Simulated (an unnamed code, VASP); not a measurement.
# B26P27 (V_B) in two plane-wave programs, part 2 of 2

Wanted: the spread between two codes on one cell, functional and k mesh. Of the first pair: The structure shown is the start of the unnamed-code relaxation below; VASP solves that cell, so the two are compared at the walk's first step.

VASP 6.6.1 and the unnamed code.

So far. Step 3 (VASP: single point, r2SCAN, start cell, pair 1): The run ends at a pressure of -7.37 GPa, with forces up to 1.7 eV/Å.

**6. VASP: single point, r2SCAN, relaxed atoms in a fixed cell, pair 2**

Level of this step: r2SCAN, spin-polarised from a ferromagnetic start; plane waves and PAW (B, P) (VASP).

The same cell, functional and mesh now go to VASP, with its own data sets.

File INCAR:

```
SYSTEM = B26P27
PREC = Accurate
ENCUT = 460
EDIFF = 1E-06
NELM = 200
ISMEAR = 0
SIGMA = 0.01
LREAL = Auto
ALGO = Normal
METAGGA = R2SCAN
LASPH = .TRUE.
NELECT = 215
NBANDS = 144
ISPIN = 2
MAGMOM = 0.01 0.01 0.02 0.01 0.02 0.02 0.01 0.01 0.01 0.01 0 0 0.02 0 0.02 0.01 0.01 0.02 0.02 0 0.02 0.02 0.02 0.01 0.02 0.02 0.03 0.03 0.01 0.01 0.01 0.01 0.01 0.03 0.01 0.03 0.14 0.14 0.01 0.14 0.01 0.03 0.03 0.01 0.01 0.14 0.01 0.01 0.01 0.01 0.01 0.01 0.01
LORBIT = 11
LWAVE = .FALSE.
LCHARG = .FALSE.
ISIF = 2
ISYM = 0
NUPDOWN = 3
GGA_COMPAT = .FALSE.
LMIXTAU = .TRUE.
```

File POSCAR:

```
B26P27
1.0
    0.0000000000      7.0086929100      7.0086929100
    7.0086929100      0.0000000000      7.0086929100
    7.0086929100      7.0086929100      0.0000000000
B P
26 27
Direct
    0.9993570823      0.9995137307      0.9999423546
    0.9990929818      0.9993430559      0.3336369941
    0.9999161728      0.0006447214      0.6657966501
    0.9994973293      0.3321029012      0.0003277237
    0.9997788594      0.3314153581      0.3351453647
    0.0001049729      0.3314771867      0.6660013067
    0.9990842948      0.6661831725      0.0007436432
    0.9991880079      0.6656465084      0.3339842683
    0.9994967740      0.6658393211      0.6665666083
    0.3328080372      0.9991501022      0.0001860406
    0.3323985187      0.9992851412      0.3337544916
    0.3326904666      0.9991991881      0.6669795676
    0.3339755910      0.3315833130      0.0008777227
    0.3328000960      0.3325364124      0.3335343824
    0.3336284343      0.3314450526      0.6657412094
    0.3327354283      0.6658345163      0.0002315554
    0.3327641994      0.6657652811      0.3335838276
    0.3340815209      0.6665094647      0.6658661293
    0.6651363842      0.0005575859      0.0006497865
    0.6658654391      0.9993308944      0.3337535856
    0.6647838548      0.0003435151      0.6655809498
    0.6648015444      0.3315798463      0.0012405978
    0.6647548733      0.3311170631      0.3348030102
    0.6653042833      0.6661616116      0.0004699172
    0.6651024454      0.6662726352      0.3349383158
    0.6648978411      0.6667735353      0.6659234896
    0.2489669668      0.2490644543      0.2500690175
    0.2486975979      0.2493356717      0.5838434952
    0.2496735537      0.2491433395      0.9163038176
    0.2491470444      0.5820710189      0.2503671073
    0.2496913669      0.5819214162      0.5835197151
    0.2497862276      0.5820411862      0.9164523233
    0.2493925722      0.9155900725      0.2498696326
    0.2490963324      0.9156642801      0.5833236563
    0.2491653318      0.9160614784      0.9163943982
    0.5828620464      0.2496076812      0.2494663342
    0.5794360380      0.2457870797      0.5800917905
    0.5803433304      0.2472531393      0.9236813634
    0.5823588057      0.5819308694      0.2507825181
    0.5802837873      0.5892207919      0.5816496986
    0.5825069660      0.5820494058      0.9164580459
    0.5828376564      0.9154559452      0.2498320992
    0.5829534216      0.9151076386      0.5838379581
    0.5823961332      0.9163630016      0.9163531678
    0.9152680771      0.2489669741      0.2508733014
    0.9227031522      0.2468715391      0.5814422053
    0.9156202649      0.2490541413      0.9164052511
    0.9154599179      0.5822062621      0.2506648599
    0.9155521076      0.5820992215      0.5834522415
    0.9159962936      0.5822774464      0.9165925215
    0.9156848718      0.9156284044      0.2501385614
    0.9152749228      0.9164246438      0.5833925555
    0.9153630149      0.9163033870      0.9166586354
```

File KPOINTS:

```
Points of the shifted mesh
8
Reciprocal
 0.2500000000  0.2500000000  0.2500000000 1
 0.2500000000  0.2500000000  0.7500000000 1
 0.2500000000  0.7500000000  0.2500000000 1
 0.2500000000  0.7500000000  0.7500000000 1
 0.7500000000  0.2500000000  0.2500000000 1
 0.7500000000  0.2500000000  0.7500000000 1
 0.7500000000  0.7500000000  0.2500000000 1
 0.7500000000  0.7500000000  0.7500000000 1
```

The projector-augmented-wave data sets are B and P (PBE family, release 64).

The run is started by

```sh
$ export OMP_NUM_THREADS=3
$ mpirun -np 1 vasp_std
```

Output:

```text
[banner, memory and clock lines left out]
running    1 mpi-ranks, on    1 nodes
[...]
Offloading initialized ...    1 GPUs detected
[...]
[... a notice as in an earlier step ...]

 LDA part: xc-table for (None), standard interpolation
 POSCAR, INCAR and KPOINTS ok, starting setup
[...]
entering main loop
       N       E                     dE             d eps       ncg     rms          rms(c)
DAV:   1     0.532313711987E+03    0.53231E+03   -0.89305E+04  4608   0.123E+03
DAV:   2    -0.419176585598E+03   -0.95149E+03   -0.90229E+03  5552   0.216E+02
DAV:   3    -0.484843981199E+03   -0.65667E+02   -0.64624E+02  5728   0.535E+01
DAV:   4    -0.486426850869E+03   -0.15829E+01   -0.15680E+01  5744   0.880E+00
DAV:   5    -0.486473944726E+03   -0.47094E-01   -0.46937E-01  5720   0.138E+00BRMIX: very serious problems
 the old and the new charge density differ
 old charge density:   213.00000 new  215.00000
    0.361E+01
DAV:   6    -0.439212622674E+03    0.47261E+02   -0.22149E+01  5344   0.995E+00    0.222E+01
DAV:   7    -0.438568971056E+03    0.64365E+00   -0.62526E+00  5776   0.496E+00    0.497E+00
DAV:   8    -0.438524973697E+03    0.43997E-01   -0.40968E-01  5592   0.162E+00    0.240E+00
DAV:   9    -0.438523919062E+03    0.10546E-02   -0.40759E-02  5704   0.467E-01    0.110E+00
DAV:  10    -0.438529489162E+03   -0.55701E-02   -0.63176E-03  5400   0.241E-01    0.510E-01
DAV:  11    -0.438530100052E+03   -0.61089E-03   -0.76349E-04  5672   0.814E-02    0.160E-01
DAV:  12    -0.438530073270E+03    0.26782E-04   -0.21892E-04  5416   0.325E-02    0.505E-02
DAV:  13    -0.438530095929E+03   -0.22659E-04   -0.38348E-05  5672   0.187E-02    0.299E-02
DAV:  14    -0.438530095655E+03    0.27424E-06   -0.83335E-06  5408   0.862E-03
   1 F= -.43853010E+03 E0= -.43853000E+03  d E =-.183891E-03  mag=     3.0001
```

From OUTCAR (step 6):

```text
  FREE ENERGIE OF THE ION-ELECTRON SYSTEM (eV)
  ---------------------------------------------------
  free  energy   TOTEN  =      -438.5300956547 eV

  energy  without entropy=     -438.5299117639  energy(sigma->0) =     -438.53000371

 magnetization (x)
# of ion       s       p       d       tot
------------------------------------------
    1        0.004   0.002   0.000   0.006
    2        0.006   0.001   0.000   0.007
    3        0.005   0.015   0.000   0.020
    4        0.004   0.002   0.000   0.006
    5        0.005   0.015   0.000   0.020
    6        0.005   0.011   0.000   0.017
    7        0.003   0.002   0.000   0.006
    8        0.004   0.001   0.000   0.005
    9        0.004   0.002   0.000   0.006
   10        0.004   0.002   0.000   0.006
   11        0.002   0.000   0.000   0.002
   12        0.003   0.000   0.000   0.003
   13        0.004   0.015   0.000   0.019
[...]
--------------------------------------------------
tot          0.275   1.132   0.000   1.407

[... 1 part as in an earlier step ...]
```

The run ends at a pressure of -7.49 GPa, with forces up to 0.040 eV/Å.

**7. Differences**

What differs besides the data sets and the points named for the pairs above, as far as they apply: site moments are counted in spheres of each program's own size. Total energies have different zeros and are not compared.

The two programs side by side:

| quantity | unnamed code | VASP | difference |
| --- | --- | --- | --- |
| total moment, fixed by the input (μB) | 3.00 | 3.00 | 0.00 |
| moment on P46 (μB) | 0.14 | 0.20 | -0.06 |
| moment on P40 (μB) | 0.14 | 0.20 | -0.06 |
| moment on P38 (μB) | 0.14 | 0.20 | -0.06 |
| moment on P37 (μB) | 0.14 | 0.19 | -0.05 |

The largest component of a force difference here is 25 meV/Å. The cell carries a charge of -2 e against a uniform background, so its pressure also hangs on how the neutralising background is counted, and in a defect's cell a gap may be the spacing between its levels.

**8. Results**

```yaml
r_m_s_force_difference_single_point_r2scan_start_cell_pair_1: 1.5 % of the r.m.s. force
difference_in_moment_on_p46_single_point_r2scan_relaxed_atoms_in_a_fixed_cell_pair_2: -0.056 μB
r_m_s_force_difference_single_point_r2scan_relaxed_atoms_in_a_fixed_cell_pair_2: 6.1 meV/Å
```

In words: The r.m.s. force difference is 6.1 meV/Å (single point, r2SCAN, relaxed atoms in a fixed cell, pair 2), within the 12 meV/Å picked in this series as the mark of a large difference. How closely two codes agree says nothing of how well the functional describes the real material.

[Lines on the potential files, build, host, timing and source positions are cut from VASP's logs without a mark.]

[Logs are printed without paths, hosts, clocks, repeated set-up lines and the standing remarks that a program may print on its own settings, such as how far it seeks lower states.]

[Hosts, paths, dates, database ids (printed as entryN), source tags and the programs' standing remarks are cut or masked in the printed files.]

[VASP runs that did not converge can be left out without a line of their own.]
